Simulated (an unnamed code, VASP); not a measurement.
## AuI in two plane-wave programs

Wanted: the spread between two codes on one cell, functional and k mesh. The cell is taken from a series of runs on this material, whose earlier steps may have relaxed, scaled, displaced or heated it; both programs get it as it stands.

Main program and level: unnamed code; plane waves, with VASP 6.6.1 beside it; PBEsol and PBE.

## (1) The structure

The cell holds 4 atoms: 2 Au and 2 I. Cell: a = 4.218 Å, b = 4.218 Å, c = 19.110 Å, α = 90.0°, β = 90.0°, γ = 90.0°. Vacuum lies along c.

## (2) VASP: single point, PBEsol

A single point takes one fixed geometry, so differences don't come from the geometry; what else differs is listed under the comparison.

Lines of VASP's logs that name or quote its potential files are left out.

File INCAR:

```
SYSTEM = AuI
PREC = Accurate
ENCUT = 400
EDIFF = 1E-06
NELM = 120
ISMEAR = 0
SIGMA = 0.01
LREAL = .FALSE.
ALGO = Normal
GGA = PS
NBANDS = 24
LASPH = .TRUE.
LORBIT = 11
LWAVE = .FALSE.
LCHARG = .FALSE.
ISIF = 2
GGA_COMPAT = .FALSE.
EFERMI = MIDGAP
KPAR = 2
```

File POSCAR:

```
AuI
1.0
    4.2176912722      0.0000000000      0.0000000000
    0.0000000000      4.2176912722      0.0000000000
    0.0000000000      0.0000000000     19.1100000000
Au I
2 2
Direct
    0.5000000000      0.0000000000      0.5000000000
    0.0000000000      0.5000000000      0.5000000000
    0.0000000000      0.0000000000      0.3924541474
    0.5000000000      0.5000000000      0.6075458526
```

File KPOINTS:

```
Automatic mesh
0
Gamma
6 6 1
0 0 0
```

The projector-augmented-wave data sets are Au and I (PBE family, release 64).

Started as:

```sh
$ mpirun -np 2 vasp_std
```

Numbers of over 12 decimals in the logs are rounded to 6 here.

Output:

```text
[banner, memory and clock lines left out]
running    2 mpi-ranks, on    1 nodes
 distrk:  each k-point on    1 cores,    2 groups
 distr:  one band on    1 cores,    1 groups

 POSCAR found type information on POSCAR AuI
 POSCAR found :  2 types and       4 ions
|                                                                             |
|               ----> ADVICE to this user running VASP <----                  |
|                                                                             |
|     You enforced a specific xc type in the INCAR file but a different       |
|     [... a line on the potential file left out ...]
|     I HOPE YOU KNOW WHAT YOU ARE DOING!                                     |
|                                                                             |

 LDA part: xc-table for (Slater+PW92), standard interpolation
 POSCAR, INCAR and KPOINTS ok, starting setup
 FFT: planning ... GRIDC
 FFT: planning ... GRID_SOFT
 FFT: planning ... GRID
 WAVECAR not read
 entering main loop
       N       E                     dE             d eps       ncg     rms          rms(c)
DAV:   1     0.242024331244E+03    0.24202E+03   -0.11141E+04   480   0.926E+02
DAV:   2     0.103590922336E+02   -0.23167E+03   -0.21835E+03   712   0.190E+02
DAV:   3    -0.105837332577E+02   -0.20943E+02   -0.20774E+02   584   0.636E+01
DAV:   4    -0.111196935742E+02   -0.53596E+00   -0.53566E+00   656   0.109E+01
DAV:   5    -0.111272920373E+02   -0.75985E-02   -0.75970E-02   656   0.144E+00    0.107E+01
DAV:   6    -0.107026869712E+02    0.42461E+00   -0.19537E+00   520   0.117E+01    0.832E+00
DAV:   7    -0.106870278816E+02    0.15659E-01   -0.21209E-01   512   0.235E+00    0.291E+00
DAV:   8    -0.106834937000E+02    0.35342E-02   -0.13375E-02   592   0.637E-01    0.485E-01
DAV:   9    -0.106830975207E+02    0.39618E-03   -0.25135E-03   584   0.386E-01    0.100E-01
DAV:  10    -0.106830160116E+02    0.81509E-04   -0.36322E-04   584   0.118E-01    0.566E-02
DAV:  11    -0.106829685972E+02    0.47414E-04   -0.59419E-05   592   0.387E-02    0.222E-02
DAV:  12    -0.106829758402E+02   -0.72431E-05   -0.15083E-05   576   0.288E-02    0.860E-03
DAV:  13    -0.106830306265E+02   -0.54786E-04   -0.60594E-05   536   0.298E-02    0.109E-02
DAV:  14    -0.106830416102E+02   -0.10984E-04   -0.26492E-06   512   0.848E-03    0.338E-03
DAV:  15    -0.106830636204E+02   -0.22010E-04   -0.35160E-06   512   0.618E-03    0.154E-03
DAV:  16    -0.106830812359E+02   -0.17616E-04   -0.12076E-06   416   0.311E-03    0.200E-03
DAV:  17    -0.106830965564E+02   -0.15320E-04   -0.10713E-06   432   0.307E-03    0.103E-03
DAV:  18    -0.106831037064E+02   -0.71500E-05   -0.13086E-07   392   0.114E-03    0.742E-04
DAV:  19    -0.106831152921E+02   -0.11586E-04   -0.61092E-07   384   0.180E-03    0.548E-04
DAV:  20    -0.106831156117E+02   -0.31954E-06   -0.17953E-08   432   0.462E-04
   1 F= -.10683116E+02 E0= -.10683116E+02  d E =0.000000E+00
```

Parts of OUTCAR (step 2):

```text
ion  position               nearest neighbor table
   1  0.500  0.000  0.500-   3 2.94   4 2.94   4 2.94   3 2.94   2 2.98   2 2.98   2 2.98   2 2.98

  LATTYP: Found a simple tetragonal cell.
 ALAT       =     4.2176912722
 C/A-ratio  =     4.5309148457

 Subroutine GETGRP returns: Found 16 space group operations
 (whereof  8 operations were pure point group operations)

The static configuration has the point symmetry C_4v.
 The point group associated with its full space group is D_4h.

 Found     10 irreducible k-points:

   k-points           NKPTS =     10   k-points in BZ     NKDIM =     10   number of bands    NBANDS=     24

   dimension x,y,z NGX =    28 NGY =   28 NGZ =  126
   dimension x,y,z NGXF=    56 NGYF=   56 NGZF=  252

   ENCUT  =  400.0 eV  29.40 Ry    5.42 a.u.   6.88  6.88 31.16*2*pi/ulx,y,z

   NELECT =      36.0000    total number of electrons

 k-points in reciprocal lattice and weights: Automatic mesh
   0.00000000  0.00000000  0.00000000       0.028
   0.16666667  0.00000000  0.00000000       0.111
   0.33333333  0.00000000  0.00000000       0.111
   0.50000000  0.00000000  0.00000000       0.056
   0.16666667  0.16666667  0.00000000       0.111
   0.33333333  0.16666667  0.00000000       0.222
   0.50000000  0.16666667  0.00000000       0.111
   0.33333333  0.33333333  0.00000000       0.111
   0.50000000  0.33333333  0.00000000       0.111
   0.50000000  0.50000000  0.00000000       0.028

 average (electrostatic) potential at core
       1 -74.0054       2 -74.0054       3 -97.6050       4 -97.6050

 E-fermi :  -1.4044

 k-point     1 :       0.0000    0.0000    0.0000
  band No.  band energies     occupation
    ...
     14      -3.0075      2.00000
     15      -3.0075      2.00000
     16      -2.7227      2.00000
     17      -1.8809      2.00000
     18      -1.8809      2.00000
     19      -0.9279      0.00000
     20       2.0585      0.00000
     21       2.1605      0.00000
     22       3.0882      0.00000
     23       3.4480      0.00000
    ...

 k-point     2 :       0.1667    0.0000    0.0000
  band No.  band energies     occupation
    ...
     14      -3.4216      2.00000
     15      -3.0160      2.00000
     16      -2.5509      2.00000
     17      -2.3287      2.00000
     18      -1.8905      2.00000
     19      -0.5729      0.00000
     20       1.0424      0.00000
     21       2.7945      0.00000
     22       3.2726      0.00000
     23       3.4514      0.00000
    ...

 k-point     3 :       0.3333    0.0000    0.0000
  band No.  band energies     occupation
    ...
     14      -4.1596      2.00000
     15      -2.8358      2.00000
     16      -2.7525      2.00000
     17      -2.3166      2.00000
     18      -1.9457      2.00000
     19      -0.2337      0.00000
     20      -0.0348      0.00000
     21       3.4429      0.00000
     22       3.6296      0.00000
     23       4.0478      0.00000
    ...

  Total       -2.4957958     -2.4957958     -2.1694139      0.0000000     -0.0000000      0.0000000
  in kB      -11.7627638    -11.7627638    -10.2245156      0.0000000     -0.0000000      0.0000000
  external PRESSURE =     -11.2500144 kB  Pullay stress =       0.0000000 kB

  energy-cutoff  :      400.00
  volume of cell :      339.95
      direct lattice vectors                 reciprocal lattice vectors
     4.217691272  0.000000000  0.000000000     0.237096538  0.000000000  0.000000000
     0.000000000  4.217691272  0.000000000     0.000000000  0.237096538  0.000000000
     0.000000000  0.000000000 19.110000000     0.000000000  0.000000000  0.052328624

 POSITION                                       TOTAL-FORCE (eV/Angst)
 -----------------------------------------------------------------------------------
      2.10885      0.00000      9.55500         0.000000     -0.000000      0.000000
      0.00000      2.10885      9.55500        -0.000000     -0.000000      0.000000
      0.00000      0.00000      7.49980        -0.000000     -0.000000      0.520587
      2.10885      2.10885     11.61020        -0.000000      0.000000     -0.520587
 -----------------------------------------------------------------------------------
    total drift:                                0.000000     -0.000000      0.000000

  FREE ENERGIE OF THE ION-ELECTRON SYSTEM (eV)
  ---------------------------------------------------
  free  energy   TOTEN  =       -10.6831156117 eV

  energy  without entropy=      -10.6831156117  energy(sigma->0) =      -10.68311561

 total charge
# of ion       s       p       d       tot
------------------------------------------
    1        0.435   0.251   8.875   9.561
    2        0.435   0.251   8.875   9.561
    3        1.516   2.654   0.036   4.206
    4        1.516   2.654   0.036   4.206
--------------------------------------------------
tot          3.903   5.810  17.821  27.534

[... 3 further parts left out ...]
```

## (3) the unnamed code: single point, PBEsol

The unnamed code runs on its default PAW (the set named soft_2) files.

The same cell, functional and mesh now go to the unnamed code, which takes its cutoff from its data sets.

File input.yaml:

```yaml
crystal:
  lattice:
    - [4.2176912722, 0.0, 0.0]
    - [0.0, 4.2176912722, 0.0]
    - [0.0, 0.0, 19.11]
  atoms:
    - { symbol: Au, position: [0.5, 0.0, 0.5] }
    - { symbol: Au, position: [0.0, 0.5, 0.5] }
    - { symbol: I, position: [0.0, 0.0, 0.3924541474] }
    - { symbol: I, position: [0.5, 0.5, 0.6075458526] }
kpoints:
  mp_grid: { grid: [6, 6, 1] }
scf:
  occupations: { method: fixed }
hamiltonian:
  xc: pbesol
  pseudopotentials: { kind: paw }
output:
  optics:
    e_range: [0, 12]
    de: 0.05
    sigma: 0.05
    nscf_kmesh: { grid: [12, 12, 1] }
    bands: { spectra_wanted_up_to: 12 }
```

Started as:

```sh
$ dft run input.yaml --threads 4 --pin off --max-ram 8192MiB --backend cpu --events-out ev --progress --plain --runs-dir out
```

Output:

```text
Engine: dft, x86_64-unknown-linux-gnu
Pseudopotentials: kind: paw
Pseudopotential: Au, paw, valence charge 19, recommended cutoff 420 eV (normal), Au.paw
Pseudopotential: I, paw, valence charge 17, recommended cutoff 420 eV (normal), I.paw
Functional definition: PBEsol
  exchange = pbesol_x
  correlation = pbesol_c
Crystal: 4 atoms, lattice volume = 339.946 Å³
Basis set: ecut = 420 eV, 6563 PW (Γ)
Bands: 44, of which v1, the nominal top of the filled ones, is band 36 counted from 1 (35 counted from 0)
Symmetry: 16 space group operations
Space group: P4/nmm (ITA 129), of the structure as read, at distance tolerance 7.0e-5 Å
k-points: 10 of 36
Non-local potential: Au, projectors of the file, l = 0: 3, l = 1: 2, l = 2: 2, l = 3: 1
Non-local potential: I, projectors of the file, l = 0: 2, l = 1: 2, l = 2: 2, l = 3: 2
PAW form: soft (Blöchl's): semilocal exchange-correlation on the pseudo side does not see the compensation charge
PAW frozen core: Au, regenerated for the run's functional, and the local potential with it (the file was generated under x = pbe(κ = 0.804, μ = 0.219515), c = pbe(β = 0.066725))
PAW frozen core: I, regenerated for the run's functional, and the local potential with it (the file was generated under x = pbe(κ = 0.804, μ = 0.219515), c = pbe(β = 0.066725))
PAW one-centre angular grid: Au, 590 points (default); XC on 64 Gauss nodes
PAW one-centre angular grid: I, 590 points (default); XC on 64 Gauss nodes
Initial density: superposition of atomic densities (neutral atoms: chi_scale 0, normalization atom), corrected by the library's trained network
Initial wavefunctions: pseudopotential atomic-orbital guess
Functional: x = pbesol(κ = 0.804, μ = 0.123457), c = pbesol(β = 0.046)
SCF iter   1: F=—  HF=-40878.090470 eV  |F-HF|=—  |Δ(HF+E_count)|=         —  Δρ=2.26e-3  dr2=2.23e-2  ethr=1.77e-3  ⟨swp⟩=5.4  Hψ=1586  notcnv=0  defer=59
preconditioner: auto → Resta (q_TF=auto, 2.106 Å⁻¹)  ε∞=2.8  [insulator: Δε(μ)=0.962 eV  Ē_g=8.984 eV  n_scr=48 (ndim 8)  ℏωp=12.1 eV  f_vac=0.641  ε∞_Penn≈2.8  vacuum switching on, ρ_ref=5.9e-3 e/Å³]
SCF iter   2: F=—  HF=-40878.088436 eV  |F-HF|=—  |Δ(HF+E_count)|=   2.03e-3  Δρ=9.69e-4  dr2=5.43e-3  ethr=3.09e-5  ⟨swp⟩=3.2  Hψ=802  notcnv=0  defer=60
SCF iter   3: F=—  HF=-40878.087835 eV  |F-HF|=—  |Δ(HF+E_count)|=   6.01e-4  Δρ=5.33e-4  dr2=6.50e-4  ethr=7.54e-6  ⟨swp⟩=2.7  Hψ=512  notcnv=0  defer=60
SCF iter   4: F=—  HF=-40878.088108 eV  |F-HF|=—  |Δ(HF+E_count)|=   2.73e-4  Δρ=9.77e-5  dr2=5.56e-5  ethr=9.03e-7  ⟨swp⟩=2.0  Hψ=605  notcnv=0  defer=60
SCF iter   5: F=—  HF=-40878.088147 eV  |F-HF|=—  |Δ(HF+E_count)|=   3.87e-5  Δρ=4.46e-5  dr2=8.39e-6  ethr=7.73e-8  ⟨swp⟩=2.9  Hψ=867  notcnv=0  defer=60
SCF iter   6: F=—  HF=-40878.088142 eV  |F-HF|=—  |Δ(HF+E_count)|=   4.41e-6  Δρ=1.01e-5  dr2=6.99e-7  ethr=1.16e-8  ⟨swp⟩=2.1  Hψ=593  notcnv=0  defer=57
SCF iter   7: F=—  HF=-40878.087998 eV  |F-HF|=—  |Δ(HF+E_count)|=   1.45e-4  Δρ=2.16e-6  dr2=2.24e-8  ethr=9.70e-10  ⟨swp⟩=2.0  Hψ=616  notcnv=0  defer=57
SCF iter   8: F=—  HF=-40878.087998 eV  |F-HF|=—  |Δ(HF+E_count)|=   7.05e-8  Δρ=6.35e-7  dr2=1.37e-9  ethr=3.11e-11  ⟨swp⟩=2.0  Hψ=687  notcnv=0  defer=57
SCF iter   9: F=—  HF=-40878.087998 eV  |F-HF|=—  |Δ(HF+E_count)|=   3.54e-9  Δρ=1.76e-7  dr2=2.39e-10  ethr=1.90e-12  ⟨swp⟩=2.0  Hψ=687  notcnv=0  defer=57
SCF iter  10: F=-40878.087998 eV  HF=-40878.087998 eV  |F-HF|=7.28e-12  |Δ(HF+E_count)|=  3.64e-11  Δρ=2.22e-8  dr2=2.40e-12  ethr=1.00e-12  ⟨swp⟩=17.5  Hψ=2686  notcnv=0
SCF 1 converged in 10 iterations: F = -40878.087998 eV  dr2 = 2.40e-12
  greatest PAW one-centre occupation: 1.001 electrons in one spin orbital (limit 2), on the Au atom at site 1 (counted from 0), in its partial waves of l = 0
NSCF: frozen V_eff on 28 k-points
NSCF: frozen V_eff on 1 k-points
[...]
output.optics: what the bands over the 86 summed would add to eps1, eps2 and the energy-loss function is held between a lower and an upper bound (11 Lanczos steps). eps1, eps2 and their loss function (loss_summed_bands) are given on every row as the summed bands alone make them. Along an axis, on a row where the two bounds hold the loss function to about 1 % of the greater of itself and 0.5 % of |1/eps|, its cell (loss_completed) is given, with the completed eps1 and eps2 that it is formed of (a cell that is left empty reads nan in the table and null in the record). The two bounds hold it so along every axis on all 241 rows up to 12.000 eV. [rest of the remark cut]
SCF converged after 10 iterations
Free energy (F): -40878.087998 eV
Harris-Foulkes:  -40878.087998 eV  (|F-HF|=7.28e-12)
Internal energy: -40878.087998 eV  (E = F + TS)
E sigma→0 (E₀):  -40878.087998 eV
Fermi energy:    -0.175481 eV
--- Per-component energies (eV) ---
  E_band       = -2133.183071
  E_kinetic    = 1586.810800
  E_local      = -53725.770738  (includes V_loc(G=0)·N_el)
  E_nonlocal   = -19.527332
  E_hartree    = 26194.278250
  E_xc         = -703.196166
  E_vxc        = -800.224861  (∫ρ·V_xc dr)
  E_paw        = -28606.089584  (= ΣΔE_a)
  E_vpaw       = -1563.030067  (= ΣTr[D̂ρ^β])
  E_aug_tail   = 0.002798  (compensation charges beyond the density's cutoff)
  E_ewald      = 14393.960732
  E_core_change = 1.443242  (= ΣΔE_core)
  E_smearing   = -0.000000  (= −TS)
  E_closure    = 0.000000  (closes the sum)
  Σ components = -40878.087998   (vs F -40878.087998, Δ=0.00e0)
--- Band table (eV; the first three rows and the last of 10) ---
  k-point 0: bands = [... 32 lower, -1.2993, -1.0061, -0.1755, -0.1755, 0.7842, 3.7849, 3.8658, 4.7890, ... 4 higher]
  k-point 1: bands = [... 32 lower, -1.3083, -0.8407, -0.6216, -0.1850, 1.1382, 2.7572, 4.4991, 4.9730, ... 4 higher]
  k-point 2: bands = [... 32 lower, -1.1287, -1.0444, -0.6094, -0.2401, 1.4774, 1.6766, 5.1606, 5.3353, ... 4 higher]
  k-point 9: bands = [... 32 lower, -2.0151, -2.0151, -0.8658, -0.8658, 2.4675, 2.4675, 3.4569, 3.4569, ... 4 higher]
```

Elapsed: 42 s, on 4 threads of Intel Xeon Platinum 8488C (Sapphire Rapids), shared host; peak memory 1.7 GiB.

## (4) Side by side

Known differences besides the potentials themselves: fixed occupations in the unnamed code, narrow Gaussian smearing in VASP; the data sets hold 72 valence electrons in the unnamed code (on its default PAW (the set named soft_2) files) and 36 in VASP; the cutoff is 420 eV in the unnamed code and 400 eV in VASP; the unnamed code makes its cores anew for this functional, VASP keeps those of its PBE data sets. Total energies have different zeros and are not compared.

Compared:

| quantity | unnamed code | VASP | difference |
| --- | --- | --- | --- |
| gap on the k mesh (eV) | 0.960 | 0.953 | +0.007 |

A gap on the mesh is an upper bound, since the band edges may lie between its points; neither run holds spin-orbit coupling, which can move the band edges of a compound of Au. Where the cell holds vacuum, a pressure given here is an average over it and none of the material.

(Continued in part 2 of 2.)

[Lines on the potential files, build, host, timing and source positions are cut from VASP's logs without a mark.]

[Logs are printed without paths, hosts, clocks, repeated set-up lines and the standing remarks that a program may print on its own settings, such as how far it seeks lower states.]

[Hosts, paths, dates, database ids (printed as entryN), source tags and the programs' standing remarks are cut or masked in the printed files.]

[VASP runs that did not converge can be left out without a line of their own.]
